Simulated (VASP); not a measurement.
# Co2Pd (P-3m1) in VASP: settings compared, part 2 of 2

VASP 6.6.1. Earlier steps stand in the parts before.

## Step 4: Single point, LDA, collinear spin, ferromagnetic start

Input file INCAR:

```
  PREC = Accurate
  ENCUT = 520
  EDIFF = 1E-6
  ISMEAR = -1
  SIGMA = 0.05
  LREAL = F
  LASPH = T
  NELM = 150
  ALGO = Normal
  ISIF = 2
  LWAVE = F
  LCHARG = F
  ISPIN = 2
  MAGMOM = 0 2 2
  LORBIT = 11
  LMAXMIX = 4
  NBANDS = 25
```

Input file KPOINTS:

```
regular mesh
0
Gamma
  12 12 4
```

Input file POSCAR:

```
Co2Pd
1.0
    2.6022784451      0.0000000000      0.0000000000
   -1.3011392226      2.2536392412      0.0000000000
    0.0000000000      0.0000000000      6.2339369899
Pd Co
1 2
Direct
    0.0000000000      0.0000000000      0.0000000000
    0.6666666667      0.3333333333      0.3497780000
    0.3333333333      0.6666666667      0.6502220000
```

Command:

```
cat potpaw_LDA.64/Pd/POTCAR potpaw_LDA.64/Co/POTCAR > POTCAR
mpirun -np 1 vasp_std > vasp.out
```

It took 50 s on 1 thread of Intel Xeon 6975P-C (Granite Rapids), shared host; peak memory 0.21 GiB.

The run converged. Its results:

```
Free energy                                           : -22.3875 eV
Pressure                                              : -10.4 GPa
Largest force                                         : 0.114 eV/Å
Net moment                                            : 3.60 μB per cell
Site moments                                          : Pd +0.19; Co +1.71 μB
Valence electrons inside the program's atomic spheres : Pd 9.71; Co 8.17
```

Forces on the atoms (eV/Å):
```
Pd   0.000  0.000  0.000
Co   0.000  0.000  0.114
Co   0.000  0.000 -0.114
```

Stress tensor (GPa, compression positive):
```
-10.63   0.00   0.00
  0.00 -10.63   0.00
  0.00   0.00  -9.99
```

Levels at points of the mesh, in eV from the Fermi level:
Spin up:
```
           k point  band 14  band 15  band 16  band 17  band 18  band 19
(0.00, 0.00, 0.00)    -1.50    -1.06    -1.06    -0.97    -0.97    10.99
(0.50, 0.00, 0.00)    -0.41     0.06     1.83     2.11     2.67     6.74
(0.00, 0.00, 0.50)    -1.57    -1.57    -0.52    -0.52     0.32     6.67
(0.50, 0.00, 0.50)    -0.61    -0.06     0.05     2.54     3.00     6.43
```
Spin down:
| k point | band 9 | band 10 | band 11 | band 12 | band 13 | band 14 | band 15 | band 16 |
| --- | --- | --- | --- | --- | --- | --- | --- | --- |
| (0.00, 0.00, 0.00) | -1.50 | -0.99 | -0.99 | -0.57 | -0.46 | -0.46 | 0.20 | 0.20 |
| (0.50, 0.00, 0.00) | -0.94 | -0.82 | 0.18 | 0.89 | 0.89 | 1.00 | 1.14 | 2.63 |
| (0.00, 0.00, 0.50) | -0.97 | -0.97 | -0.97 | -0.77 | -0.77 | 0.12 | 0.12 | 0.51 |
| (0.50, 0.00, 0.50) | -0.53 | -0.44 | 0.17 | 0.20 | 0.58 | 0.79 | 0.90 | 1.04 |

Caveat: the cell stands under tension.

## Step 5: Single point, LDA, collinear spin, ferromagnetic start

This run uses another cell than the first one, of 12.44 Å³/atom.

Input file INCAR:

```
ALGO = Fast
EDIFF = 1E-6
ENCUT = 520
ISIF = 2
ISMEAR = -1
ISPIN = 2
LASPH = True
LCHARG = False
LMAXMIX = 4
LORBIT = 11
LREAL = False
LWAVE = False
MAGMOM = 0 2 2
NBANDS = 25
NELM = 150
PREC = Accurate
SIGMA = 0.05
```

Input file KPOINTS:

```
k-points
0
Gamma
  12 12 4
```

Input file POSCAR:

```
Co2Pd
1.0
    2.6202257601      0.0000000000      0.0000000000
   -1.3101128801      2.2691820720      0.0000000000
    0.0000000000      0.0000000000      6.2769310174
Pd Co
1 2
Direct
    0.0000000000      0.0000000000      0.0000000000
    0.6666666667      0.3333333333      0.3497780000
    0.3333333333      0.6666666667      0.6502220000
```

Command:

```
cat potpaw_LDA.64/Pd/POTCAR potpaw_LDA.64/Co/POTCAR > POTCAR
mpirun -np 1 vasp_std > vasp.out
```

Wall time 57 s (1 thread of Intel Xeon 6975P-C (Granite Rapids), shared host); peak memory 0.21 GiB.

It converged, with:

```
Free energy                                           : -22.3294 eV
Pressure                                              : -14.1 GPa
Largest force                                         : 0.144 eV/Å
Net moment                                            : 3.63 μB per cell
Site moments                                          : Pd +0.19; Co +1.72 μB
Valence electrons inside the program's atomic spheres : Pd 9.66; Co 8.14
```

Forces in eV/Å, atoms in the order of the input:
```
Pd   0.000  0.000  0.000
Co   0.000  0.000  0.144
Co   0.000  0.000 -0.144
```

Stress tensor (GPa, compression positive):
```
-14.36   0.00   0.00
  0.00 -14.36   0.00
  0.00   0.00 -13.73
```

Levels at points of the mesh, in eV from the Fermi level:
Spin up:
```tsv
k point	band 13	band 14	band 15	band 16	band 17	band 18	band 19	band 20
(0.00, 0.00, 0.00)	-1.51	-1.51	-1.05	-1.05	-0.99	-0.99	10.82	11.24
(0.50, 0.00, 0.00)	-0.46	-0.45	0.05	1.78	2.06	2.65	6.59	7.69
(0.00, 0.00, 0.50)	-1.58	-1.56	-1.56	-0.55	-0.55	0.34	6.49	16.57
(0.50, 0.00, 0.50)	-0.72	-0.63	-0.04	0.04	2.48	2.92	6.26	9.77
```
Spin down:
| k point | band 9 | band 10 | band 11 | band 12 | band 13 | band 14 | band 15 | band 16 |
| --- | --- | --- | --- | --- | --- | --- | --- | --- |
| (0.00, 0.00, 0.00) | -1.44 | -0.95 | -0.95 | -0.54 | -0.45 | -0.45 | 0.21 | 0.21 |
| (0.50, 0.00, 0.00) | -0.90 | -0.79 | 0.17 | 0.87 | 0.88 | 0.97 | 1.12 | 2.57 |
| (0.00, 0.00, 0.50) | -0.94 | -0.94 | -0.92 | -0.74 | -0.74 | 0.13 | 0.13 | 0.52 |
| (0.50, 0.00, 0.50) | -0.50 | -0.42 | 0.18 | 0.19 | 0.57 | 0.77 | 0.88 | 1.02 |

Caveat: the cell stands under tension.

## Step 6: Single point, LDA, collinear spin, ferromagnetic start

This run uses another cell than the first one, of 12.69 Å³/atom.

Input file INCAR:

```
SYSTEM = Co2Pd
PREC = Accurate ; ENCUT = 520
EDIFF = 1E-6 ; ISMEAR = -1
SIGMA = 0.05 ; LREAL = .FALSE.
LASPH = .TRUE. ; NELM = 150
ALGO = Fast ; ISIF = 2
LWAVE = .FALSE. ; LCHARG = .FALSE.
ISPIN = 2 ; MAGMOM = 0 2 2
LORBIT = 11 ; LMAXMIX = 4
NBANDS = 25
```

Input file KPOINTS:

```
Automatic mesh
0
G
  12 12 4
  0 0 0
```

Input file POSCAR:

```
Co2Pd
1.0
    2.6379305253      0.0000000000      0.0000000000
   -1.3189652627      2.2845148484      0.0000000000
    0.0000000000      0.0000000000      6.3193440000
Pd Co
1 2
Direct
    0.0000000000      0.0000000000      0.0000000000
    0.6666666667      0.3333333333      0.3497780000
    0.3333333333      0.6666666667      0.6502220000
```

Potentials or basis: VASP PAW LDA potentials, release 64 (Pd, Co).

Command:

```
cat potpaw_LDA.64/Pd/POTCAR potpaw_LDA.64/Co/POTCAR > POTCAR
mpirun -np 1 vasp_std > vasp.out
```

Run time: 55 s. Hardware: 1 thread of Intel Xeon 6975P-C (Granite Rapids), shared host; peak memory 0.21 GiB.

The run converged. Its results:

- Free energy: -22.2547 eV
- Pressure: -17.4 GPa
- Largest force: 0.173 eV/Å
- Net moment: 3.66 μB per cell
- Site moments: Pd +0.19; Co +1.74 μB
- Valence electrons inside the program's atomic spheres: Pd 9.62; Co 8.10

Forces on the atoms (eV/Å):
```
Pd   0.000  0.000  0.000
Co   0.000  0.000  0.173
Co   0.000  0.000 -0.173
```

Stress tensor (GPa, compression positive):
```
-17.61   0.00   0.00
  0.00 -17.61   0.00
  0.00   0.00 -16.98
```

Levels at points of the mesh, in eV from the Fermi level:
Spin up:
| k point | band 12 | band 13 | band 14 | band 15 | band 16 | band 17 | band 18 | band 19 | band 20 | band 21 |
| --- | --- | --- | --- | --- | --- | --- | --- | --- | --- | --- |
| (0.00, 0.00, 0.00) | -1.83 | -1.51 | -1.51 | -1.04 | -1.04 | -1.01 | -1.01 | 10.66 | 11.04 | 17.87 |
| (0.50, 0.00, 0.00) | -0.86 | -0.49 | -0.48 | 0.03 | 1.73 | 2.01 | 2.63 | 6.45 | 7.52 | 9.59 |
| (0.00, 0.00, 0.50) | -1.58 | -1.58 | -1.54 | -1.54 | -0.57 | -0.57 | 0.36 | 6.33 | 16.42 | 17.77 |
| (0.50, 0.00, 0.50) | -0.91 | -0.76 | -0.66 | -0.01 | 0.02 | 2.43 | 2.85 | 6.10 | 9.64 | 11.29 |
Spin down:
| k point | band 8 | band 9 | band 10 | band 11 | band 12 | band 13 | band 14 | band 15 | band 16 | band 17 |
| --- | --- | --- | --- | --- | --- | --- | --- | --- | --- | --- |
| (0.00, 0.00, 0.00) | -1.55 | -1.39 | -0.92 | -0.92 | -0.52 | -0.44 | -0.44 | 0.21 | 0.21 | 0.70 |
| (0.50, 0.00, 0.00) | -1.39 | -0.86 | -0.75 | 0.15 | 0.86 | 0.86 | 0.95 | 1.09 | 2.52 | 2.66 |
| (0.00, 0.00, 0.50) | -1.42 | -0.90 | -0.90 | -0.88 | -0.71 | -0.71 | 0.14 | 0.14 | 0.53 | 0.91 |
| (0.50, 0.00, 0.50) | -0.68 | -0.47 | -0.40 | 0.17 | 0.22 | 0.57 | 0.75 | 0.86 | 1.00 | 3.20 |

Caveat: the cell stands under tension.

## Step 7: Summary

```csv
level,potentials or basis,cell,cutoff (eV),gap on the mesh (eV),pressure (GPa),moment (μB),largest force (eV/Å)
PBEsol,"VASP PAW PBE potentials, release 64 (Pd_sv_GW, Co_sv)","a = 2.602, b = 2.602, c = 6.234 Å, angles 90.0, 90.0, 120.0°, 3 atoms",690,none,-3.6,3.72,0.02
LDA,"VASP PAW LDA potentials, release 64 (Pd, Co)","a = 2.584, b = 2.584, c = 6.190 Å, angles 90.0, 90.0, 120.0°, 3 atoms",520,none,-6.2,3.58,0.08
LDA,"VASP PAW LDA potentials, release 64 (Pd, Co)","a = 2.602, b = 2.602, c = 6.234 Å, angles 90.0, 90.0, 120.0°, 3 atoms",520,none,-10.4,3.60,0.11
LDA,"VASP PAW LDA potentials, release 64 (Pd, Co)","a = 2.620, b = 2.620, c = 6.277 Å, angles 90.0, 90.0, 120.0°, 3 atoms",520,none,-14.1,3.63,0.14
LDA,"VASP PAW LDA potentials, release 64 (Pd, Co)","a = 2.638, b = 2.638, c = 6.319 Å, angles 90.0, 90.0, 120.0°, 3 atoms",520,none,-17.4,3.66,0.17
```

Alike in all rows: task single point; spin collinear, ferromagnetic start; k mesh 12 × 12 × 4; smearing fermi-dirac 0.05 eV.

Caveats: the cell stands under tension; the PAW data sets were made with another functional, which shifts forces and pressure a little (at least some runs).

Absolute energies hang on the potentials; compare differences alone.
